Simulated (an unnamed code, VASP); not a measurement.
# CsBr in two plane-wave programs, part 2 of 2

Aim: how closely do two programs agree when they are given the same cell, functional and k mesh? The cell is taken from a series of runs on this material, whose earlier steps may have relaxed, scaled, displaced or heated it; both programs get it as it stands.

VASP 6.6.1 and the unnamed code.

So far: Starting point; VASP: relaxation of cell and atoms, PBE; the unnamed code: relaxation of cell and atoms, PBE; Differences.

### Step 5. VASP: zone-centre phonons, PBE

Level of this step: PBE; plane waves and PAW (Cs_sv, Br) (VASP).

Second derivatives magnify differences that forces hide, and they need a tight electronic threshold.

INCAR reads:

```
SYSTEM = CsBr
PREC = Accurate
ENCUT = 500
EDIFF = 1E-08
NELM = 120
ISMEAR = 0
SIGMA = 0.01
LREAL = .FALSE.
ALGO = Normal
GGA = PE
NBANDS = 14
LORBIT = 11
LWAVE = .FALSE.
LCHARG = .FALSE.
ISIF = 2
IBRION = 8
LEPSILON = .TRUE.
LASPH = .TRUE.
GGA_COMPAT = .FALSE.
EFERMI = MIDGAP
```

POSCAR reads:

```
CsBr
1.0
    4.3866322231      0.0000000000      0.0000000000
    0.0000000000      4.3866322231      0.0000000000
    0.0000000000      0.0000000000      4.3866322231
Cs Br
1 1
Direct
    0.0000000000      0.0000000000      0.0000000000
    0.5000000000      0.5000000000      0.5000000000
```

KPOINTS reads:

```
Automatic mesh
0
Gamma
6 6 6
0 0 0
```

Potentials, in the order of the species: Cs_sv and Br (PBE family, release 64).

Launch:

```
$ mpirun -np 1 vasp_std
```

Numbers of over 12 decimals in the logs are rounded to 6 here.

The log of the run:

```text
[... set-up lines as in an earlier step ...]
 entering main loop
       N       E                     dE             d eps       ncg     rms          rms(c)
DAV:   1     0.915913681914E+02    0.91591E+02   -0.61864E+03   560   0.920E+02
DAV:   2     0.115724916728E+01   -0.90434E+02   -0.82418E+02   792   0.159E+02
DAV:   3    -0.623937161042E+01   -0.73966E+01   -0.73715E+01   770   0.509E+01
DAV:   4    -0.630664956936E+01   -0.67278E-01   -0.67271E-01   614   0.578E+00
[...]
DAV:  13    -0.602424725968E+01   -0.15267E-06   -0.21611E-07   698   0.312E-03    0.147E-03
DAV:  14    -0.602424737299E+01   -0.11331E-06   -0.63240E-08   680   0.149E-03    0.170E-04
DAV:  15    -0.602424736489E+01    0.80977E-08   -0.17364E-09   346   0.292E-04
   1 F= -.60242474E+01 E0= -.60242474E+01  d E =0.000000E+00
 Linear response reoptimize wavefunctions to high precision
DAV:   1    -0.602424736301E+01    0.18772E-08   -0.17013E-10   466   0.930E-05
DAV:   2    -0.602424736298E+01    0.26375E-10   -0.21324E-11   298   0.282E-05
 Linear response G [H, r] |phi>, progress :
  Direction:   1
[...]
RMM:  12    -0.187055553404E+00    0.18364E-08   -0.54346E-11  1386   0.121E-06    0.151E-07
 first order change of Fermi-energy   0.15788E-04
 force on displaced ion       1 direction 1 :  -0.578   0.000  -0.000
 Born effective charge ion    1 direction 1 :   1.315   0.000   0.000
 Linear response progress:
  Degree of freedom:   2/  2
       N       E                     dE             d eps       ncg     rms          rms(c)
RMM:   1    -0.145409273155E+00   -0.14541E+00    0.80351E-02  2266   0.155E+00
RMM:   2    -0.145228920025E+00    0.18035E-03   -0.19170E-03  1790   0.204E-01    0.464E-02
RMM:   3    -0.145657850218E+00   -0.42893E-03   -0.79163E-05  1764   0.386E-02    0.243E-02
RMM:   4    -0.146202687087E+00   -0.54484E-03   -0.60088E-05  1653   0.352E-02    0.889E-03
[...]
RMM:  11    -0.146235167540E+00   -0.98616E-07   -0.14217E-09  1938   0.144E-05    0.208E-06
RMM:  12    -0.146235211954E+00   -0.44414E-07   -0.58807E-09  1710   0.462E-06    0.158E-06
RMM:  13    -0.146235202977E+00    0.89770E-08    0.40905E-09  1545   0.150E-06    0.341E-07
 first order change of Fermi-energy   0.82445E-03
 force on displaced ion       2 direction 1 :  -0.589  -0.000   0.000
 Born effective charge ion    2 direction 1 :  -1.316   0.000   0.000
 Born effective charges drift removed
 Linear response finished
```

Parts of OUTCAR (step 5):

```text
  Total        0.0306851      0.0306851      0.0306851     -0.0000000      0.0000000      0.0000000
  in kB        0.5824302      0.5824302      0.5824302     -0.0000000      0.0000000      0.0000000
  external PRESSURE =       0.5824302 kB  Pullay stress =       0.0000000 kB

 POSITION                                       TOTAL-FORCE (eV/Angst)
 -----------------------------------------------------------------------------------
      0.00000      0.00000      0.00000         0.000000      0.000000      0.000000
      2.19332      2.19332      2.19332         0.000000      0.000000      0.000000
 -----------------------------------------------------------------------------------
    total drift:                                0.000000      0.000000     -0.000000

 MACROSCOPIC STATIC DIELECTRIC TENSOR (including local field effects in DFT)
 ------------------------------------------------------
           2.934062     0.000000     0.000000
           0.000000     2.934062    -0.000000
           0.000000     0.000000     2.934062
 ------------------------------------------------------

 MACROSCOPIC STATIC DIELECTRIC TENSOR IONIC CONTRIBUTION
 ------------------------------------------------------
           6.360910     0.000000     0.000000
           0.000000     6.360910     0.000000
           0.000000     0.000000     6.360910
 ------------------------------------------------------

[... 1 part as in an earlier step ...]

[... 1 further part left out ...]
```

### Step 6. The unnamed code: zone-centre phonons, PBE

The same cell, functional and mesh now go to the unnamed code, which takes its cutoff from its data sets.

The cell is taken from a series of runs on this material, whose earlier steps may have relaxed, scaled, displaced or heated it; both programs get it as it stands.

input.yaml reads:

```yaml
crystal:
  lattice:
    - [4.3866322231, 0.0, 0.0]
    - [0.0, 4.3866322231, 0.0]
    - [0.0, 0.0, 4.3866322231]
  atoms:
    - { symbol: Cs, position: [0.0, 0.0, 0.0] }
    - { symbol: Br, position: [0.5, 0.5, 0.5] }
kpoints:
  mp_grid: { grid: [6, 6, 6] }
hamiltonian:
  xc: pbe
  pseudopotentials: { kind: nc, accuracy: standard }
scf:
  occupations: { method: fixed }
output:
  eigenvalues: true
phonons:
  method: dfpt
  dielectric: true
  rigid_motions: translations
```

Launch:

```
$ dft run input.yaml --threads 4 --pin off --max-ram 7168MiB --backend cpu --events-out ev --progress --plain --runs-dir out
```

The log of the run:

```text
[...]
Crystal: 2 atoms, lattice volume = 84.410 Å³
Basis set: ecut = 680.284656 eV, 3407 PW (Γ), exchange–correlation on 80×80×80 points (8 copies of the dense FFT grid, shifted against one another)
Bands: 12, of which v1, the nominal top of the filled ones, is band 8 counted from 1 (7 counted from 0)
Symmetry: 48 space group operations
k-points: 40 of 216 (irreducible under 8 space group operations, time reversal used)
[...]
optical modes at Γ + LO–TO along q̂ = [1.0000, 0.0000, 0.0000]:
      ω (cm⁻¹)  modes    IR ((D/Å)²/amu)
[...]
optical modes at Γ + LO–TO along q̂ = [0.0000, 1.0000, 0.0000]:
      ω (cm⁻¹)  modes    IR ((D/Å)²/amu)
         55.18      2             1.6070
         99.81      1             0.8035
  optical modes at Γ + LO–TO along q̂ = [0.0000, 0.0000, 1.0000]:
      ω (cm⁻¹)  modes    IR ((D/Å)²/amu)
         55.18      2             1.6070
         99.81      1             0.8035
[key lines of the parts left out:]
SCF converged after 8 iterations
Free energy (F): -1067.771615 eV
Fermi energy:    2.577506 eV
```

Run time: 22 s. Hardware: 4 threads of Arm Neoverse N1, shared host; peak memory 0.69 GiB.

### Step 7. Differences

What differs besides the data sets and the points named for the pairs above, as far as they apply: VASP's response is taken on the typed mesh, the unnamed code refines its own for the field response alone. Total energies have different zeros and are not compared.

Both answers:

```csv
quantity,unnamed code,VASP,difference
ε∞ xx,2.94,2.93,+0.04 %
ε∞ yy,2.94,2.93,+0.04 %
ε∞ zz,2.94,2.93,+0.04 %
Born charge of Cs1 (mean of the diagonal) (e),1.32,1.32,0.00
Born charge of Br2 (mean of the diagonal) (e),-1.32,-1.32,0.00
optical mode 1 to 3 (cm⁻¹),55.2,56.4,-2.25 %
```

Modes are paired by rising frequency, not by their patterns, so a pair may set unlike modes beside each other; they are those without the splitting of longitudinal modes.

### Step 8. Outcome

```json
{"difference in volume (relaxation of cell and atoms, PBE)": "-0.57 %", "r.m.s. difference of the optical zone-centre modes, each program's sorted by frequency (zone-centre phonons, PBE)": "1.3 cm⁻¹", "difference in optical mode 1 to 3 (zone-centre phonons, PBE)": "-2.2 %"}
```

**Reading.** The difference in volume is -0.57 % (relaxation of cell and atoms, PBE), within the 1.2 % picked in this series as the mark of a large difference, as far as the stopping tolerances let one tell. Among the rows given in per cent, the largest difference of the zone-centre phonons, PBE pair is in optical mode 1 to 3, -2.2 %. Such differences can come from data sets, numerical settings and the points named under the comparisons, not from the functional's error against experiment.

[Lines on the potential files, build, host, timing and source positions are cut from VASP's logs without a mark.]

[Logs are printed without paths, hosts, clocks, repeated set-up lines and the standing remarks that a program may print on its own settings, such as how far it seeks lower states.]

[Hosts, paths, dates, database ids (printed as entryN), source tags and the programs' standing remarks are cut or masked in the printed files.]

[VASP runs that did not converge can be left out without a line of their own.]
